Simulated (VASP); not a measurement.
# Tc (P6_3/mmc) in VASP: notebook

One crystal, Tc, is run at these levels: PBE; tasks: single point.

All numbers are computed with VASP 6.6.1; they aren't measurements. Logs are shortened: lines on timing, memory, paths and dates and some standing lists are left out, and cuts for length are marked.

## 1. The crystal as given

Symmetry: P6_3/mmc, No. 194, hexagonal system. Conventional cell: a = 2.740 Å, b = 2.740 Å, c = 4.398 Å, α = 90.00°, β = 90.00°, γ = 120.00°. Tc (site symmetry -6m2) has 12 Tc at 2.71 to 2.74 Å as nearest neighbours.

## 2. Single point, PBE

The input, INCAR:

```
SYSTEM = Tc
PREC     = Accurate       ! precision mode
ENCUT    = 350            ! plane-wave cutoff, eV
EDIFF    = 1E-6           ! SCF threshold, eV
ISMEAR   = 0              ! smearing method
SIGMA    = 0.1            ! smearing width, eV
LREAL    = .False.        ! projectors in reciprocal space
LASPH    = .True.         ! aspherical terms in the spheres
NELM     = 100            ! most SCF steps
ALGO     = Normal         ! electronic algorithm
ISIF     = 2              ! what is computed and relaxed
LWAVE    = .False.        ! write WAVECAR
LCHARG   = .False.        ! write CHGCAR
GGA      = PE             ! functional
ADDGRID  = .False.
```

The input, KPOINTS:

```
regular mesh
0
Gamma
  3 3 2
  0 0 0
```

The input, POSCAR:

```
Tc
1.0
    2.7400000000      0.0000000000      0.0000000000
   -1.3700000000      2.3729096064      0.0000000000
    0.0000000000      0.0000000000      4.3980000000
Tc
2
Direct
    0.6666666667      0.3333333333      0.7500000000
    0.3333333333      0.6666666667      0.2500000000
```

Potentials or basis: VASP PAW PBE potentials, release 64 (Tc_pv).

Launch:

```bash
$ cat potpaw_PBE.64/Tc_pv/POTCAR > POTCAR
$ mpirun -np 1 vasp_std > vasp.out
```

OUTCAR:

```text
SYSTEM = Tc
   PREC = Accurate
   ENCUT = 350
   EDIFF = 1E-6
   ISMEAR = 0
   LREAL = .False.
   LASPH = .True.
   NELM = 100
   ISIF = 2
   GGA = PE

 Found      6 irreducible k-points:

 Following reciprocal coordinates:
            Coordinates               Weight
  0.000000  0.000000  0.000000      1.000000
  0.333333  0.000000  0.000000      6.000000
  0.333333  0.333333  0.000000      2.000000
  0.000000  0.000000  0.500000      1.000000
  0.333333  0.000000  0.500000      6.000000
  0.333333  0.333333  0.500000      2.000000
   k-points           NKPTS =      6   k-points in BZ     NKDIM =      6   number of bands    NBANDS=     17
   number of dos      NEDOS =    301   number of ions     NIONS =      2
   total plane-waves  NPLWV =   9072
   dimension x,y,z NGX =    18 NGY =   18 NGZ =   28
   dimension x,y,z NGXF=    36 NGYF=   36 NGZF=   56
   ions per type =               2
   NGX,Y,Z   is equivalent  to a cutoff of  10.92, 10.92, 10.58 a.u.
   NGXF,Y,Z  is equivalent  to a cutoff of  21.84, 21.84, 21.17 a.u.
 SYSTEM =  Tc
   PREC   = accura    normal or accurate (medium, high low for compatibility)
   ISTART =      0    job   : 0-new  1-cont  2-samecut
   ICHARG =      2    charge: 1-file 2-atom 10-const
   ISPIN  =      1    spin polarized calculation?
   LNONCOLLINEAR =      F non collinear calculations
   LSORBIT =      F    spin-orbit coupling
   LASPH  =      T    aspherical Exc in radial PAW
   ENCUT  =  350.0 eV  25.72 Ry    5.07 a.u.   4.18  4.18  6.71*2*pi/ulx,y,z
   NELM   =    100;   NELMIN=  2; NELMDL= -5     # of ELM steps
   EDIFF  = 0.1E-05   stopping-criterion for ELM
   LREAL  =      F    real-space projection
   EDIFFG = 0.1E-04   stopping-criterion for IOM
   NSW    =      0    number of steps for IOM
   IBRION =     -1    ionic relax: 0-MD 1-quasi-New 2-CG
   NFREE  =      0    steps in history (QN), initial steepest desc. (CG)
   ISIF   =      2    stress and relaxation
   ISYM   =      2    0-nonsym 1-usesym 2-fastsym
   POTIM  = 0.5000    time-step for ionic-motion
   TEBEG  =    0.0;   TEEND  =   0.0 temperature during run
   PSTRESS=    0.0 pullay stress
   NELECT =      26.0000    total number of electrons
   NUPDOWN=      -1.0000    fix difference up-down
   EMIN   =  10.00;   EMAX   =-10.00  energy-range for DOS
   EFERMI =   0.00;   METHOD = LEGACY
   ISMEAR =     0;   SIGMA  =   0.10  broadening in eV -4-tet -1-fermi 0-gaus
   EFERMI_NEDOS =   21; number of points for ismear=-14 and -15
   IALGO  =     38    algorithm
   IMIX   =      4    mixing-type and parameters
     AMIX     =   0.40;   BMIX     =  1.00
     AMIX_MAG =   1.60;   BMIX_MAG =  1.00
  volume/ion in A,a.u.               =      14.30        96.48
  Fermi-wavevector in a.u.,A,eV,Ry     =   1.586002  2.997108 34.224109  2.515401
  Thomas-Fermi vector in A             =   2.685380
   LORBIT       =      0    0 simple, 1 ext, 2 COOP (PROOUT), +10 PAW based schemes
   GGA     = PE    functional components
   LHFCALC =     F    Hartree Fock is set to
   AEXX    =    0.0000 exact exchange contribution
   IVDW    =     0    specifies the selected vdW correction
   LEPSILON=     F    determine dielectric tensor
   LRPA    =     F    only Hartree local field effects (RPA)
 non-spin polarized calculation
 Gauss-broadening in eV      SIGMA  =   0.10
  energy-cutoff  :      350.00
  volume of cell :       28.59
 maximum number of plane-waves:       446
 NGX is ok and might be reduce to    18
   NGX =  9   NGY =  9   NGZ = 13

 number of electron      25.9999983 magnetization

 Free energy of the ion-electron system (eV)
  ---------------------------------------------------
  ext. energy  EPLUGINS =         0.00000000
  ---------------------------------------------------
  free energy    TOTEN  =       -19.75848123 eV

  energy without entropy =      -19.71506184  energy(sigma->0) =      -19.73677154

 E-fermi :  12.5684     XC(G=0): -13.8264

 val. band max:       12.5273143011   @ k =   0.3333   0.3333   0.0000
 cond. band min:      12.6265974516   @ k =   0.3333   0.0000   0.5000
 fundamental gap:      0.0992831505
 Fermi energy:        12.5683774865

 k-point     1 :       0.0000    0.0000    0.0000
  band No.  band energies     occupation
      1     -26.8230      2.00000
      2     -25.8079      2.00000
      3     -25.8079      2.00000
      4     -25.6229      2.00000
      5     -25.6229      2.00000
      6     -25.4953      2.00000
      7       5.3472      2.00000
      8       7.2307      2.00000
      9      11.0354      2.00000
     10      11.0354      2.00000
     11      11.1540      2.00000
     12      11.7458      2.00000
     13      11.7458      2.00000
     14      12.5011      1.65858
     15      12.5011      1.65858
     16      14.3506      0.00000
     17      15.1413      0.00000

 k-point     2 :       0.3333    0.0000    0.0000
  band No.  band energies     occupation
      1     -26.5152      2.00000
      2     -26.4490      2.00000
      3     -26.3159      2.00000
      4     -26.0227      2.00000
      5     -25.7356      2.00000
      6     -25.6866      2.00000
      7       7.6155      2.00000
      8       8.0155      2.00000
      9       8.7344      2.00000
     10      10.5377      2.00000
     11      11.0785      2.00000
     12      11.4897      2.00000
     13      11.7751      2.00000
     14      14.0659      0.00000
     15      14.4350      0.00000
     16      14.5177      0.00000
     17      15.8217      0.00000

 k-point     3 :       0.3333    0.3333    0.0000
  band No.  band energies     occupation
      1     -26.5640      2.00000
      2     -26.3684      2.00000
      3     -26.3684      2.00000
      4     -26.1526      2.00000
      5     -26.0211      2.00000
      6     -26.0211      2.00000
      7       7.8829      2.00000
      8       9.2621      2.00000
      9       9.2621      2.00000
     10       9.7170      2.00000
     11      10.7499      2.00000
     12      10.7499      2.00000
     13      12.5273      1.43857
     14      14.9064      0.00000
     15      14.9064      0.00000
     16      15.2991      0.00000
     17      20.6002      0.00000

 k-point     4 :       0.0000    0.0000    0.5000
  band No.  band energies     occupation
      1     -26.1822      2.00000
      2     -26.1822      2.00000
      3     -25.7168      2.00000
      4     -25.7168      2.00000
      5     -25.7168      2.00000
      6     -25.7168      2.00000
      7       7.2642      2.00000
      8       7.2642      2.00000
      9      10.7745      2.00000
     10      10.7745      2.00000
     11      10.9123      2.00000
     12      10.9123      2.00000
     13      10.9123      2.00000
     14      10.9123      2.00000
     15      14.4615      0.00000
     16      14.4615      0.00000
     17      14.4615      0.00000

 k-point     5 :       0.3333    0.0000    0.5000
  band No.  band energies     occupation
      1     -26.6065      2.00000
      2     -26.6065      2.00000
      3     -25.8807      2.00000
      4     -25.8807      2.00000
      5     -25.8732      2.00000
      6     -25.8732      2.00000
      7       7.7638      2.00000
      8       7.7638      2.00000
      9       9.3108      2.00000
     10       9.3108      2.00000
     11      12.3620      1.99648
     12      12.3620      1.99648
     13      12.6266      0.41031
     14      12.6266      0.41031
     15      14.8124      0.00000
     16      14.8124      0.00000
     17      16.0133      0.00000

 k-point     6 :       0.3333    0.3333    0.5000
  band No.  band energies     occupation
      1     -26.6124      2.00000
      2     -26.6124      2.00000
      3     -26.3617      2.00000
      4     -26.3617      2.00000
      5     -25.7606      2.00000
      6     -25.7606      2.00000
      7       8.8138      2.00000
      8       8.8138      2.00000
      9       9.3543      2.00000
     10       9.3543      2.00000
     11      10.8376      2.00000
     12      10.8376      2.00000
     13      12.4902      1.73106
     14      12.4902      1.73106
     15      15.2351      0.00000
     16      15.2351      0.00000
     17      21.9849      0.00000

------------------------ aborting loop because EDIFF is reached ----------------------------------------

  FORCE on cell =-STRESS in cart. coord.  units (eV):
  Direction    XX          YY          ZZ          XY          YZ          ZX
  --------------------------------------------------------------------------------------
  -------------------------------------------------------------------------------------
  Total        1.6580557      1.6580557      3.6307670      0.0000000      0.0000000      0.0000000
  in kB       92.9015006     92.9015006    203.4332689      0.0000000      0.0000000      0.0000000
  external PRESSURE =     129.7454233 kB  Pullay stress =       0.0000000 kB

 VOLUME and BASIS-vectors are now :
 -----------------------------------------------------------------------------
  energy-cutoff  :      350.00
  volume of cell :       28.59
      direct lattice vectors                 reciprocal lattice vectors
     2.740000000  0.000000000  0.000000000     0.364963504  0.210711777  0.000000000
    -1.370000000  2.372909606  0.000000000     0.000000000  0.421423554  0.000000000
     0.000000000  0.000000000  4.398000000     0.000000000  0.000000000  0.227376080

 POSITION                                       TOTAL-FORCE (eV/Angst)
 -----------------------------------------------------------------------------------
      1.37000      0.79097      3.29850         0.000000      0.000000      0.000000
     -0.00000      1.58194      1.09950        -0.000000     -0.000000      0.000000
 -----------------------------------------------------------------------------------
    total drift:                               -0.000000      0.000000     -0.000000

  FREE ENERGIE OF THE ION-ELECTRON SYSTEM (eV)
  ---------------------------------------------------
  free  energy   TOTEN  =       -19.7584812339 eV

  energy  without entropy=      -19.7150618427  energy(sigma->0) =      -19.73677154
```

Run time: 7.1 s. Hardware: 1 thread of AMD EPYC 7R43 (Zen 3), shared host; peak memory 0.09 GiB.

These settings aren't checked as converged: the numbers below hold their error.

What came out:

```
Free energy            : -19.7585 eV
Pressure               : 13.0 GPa
Band gap on the k mesh : none (metal or under the smearing width)
```

Caveat: the k mesh is coarse (spacing up to 0.88 Å⁻¹), so the values aren't converged.

## 3. Single point, PBE

Changes to INCAR since step 2:

```diff
@@ -2,3 +2,3 @@
 PREC     = Accurate       ! precision mode
-ENCUT    = 350            ! plane-wave cutoff, eV
+ENCUT    = 400            ! plane-wave cutoff, eV
 EDIFF    = 1E-6           ! SCF threshold, eV
```

KPOINTS is that of step 2.

POSCAR is that of step 2.

Potentials or basis: VASP PAW PBE potentials, release 64 (Tc_pv).

Launch:

```bash
$ cat potpaw_PBE.64/Tc_pv/POTCAR > POTCAR
$ mpirun -np 1 vasp_std > vasp.out
```

Wall time 7.1 s (1 thread of AMD EPYC 7R43 (Zen 3), shared host); peak memory 0.09 GiB.

The run converged, but some of its settings lie outside the range that counts as converged, so its numbers aren't taken as properties of the crystal.

Results:

```yaml
Free_energy: -19.7513 eV
Pressure: 12.7 GPa
Band_gap_on_the_k_mesh: none (metal or under the smearing width)
```

Caveat: the k mesh is coarse (spacing up to 0.88 Å⁻¹), so the values aren't converged.

(Continued in part 2 of 2.)
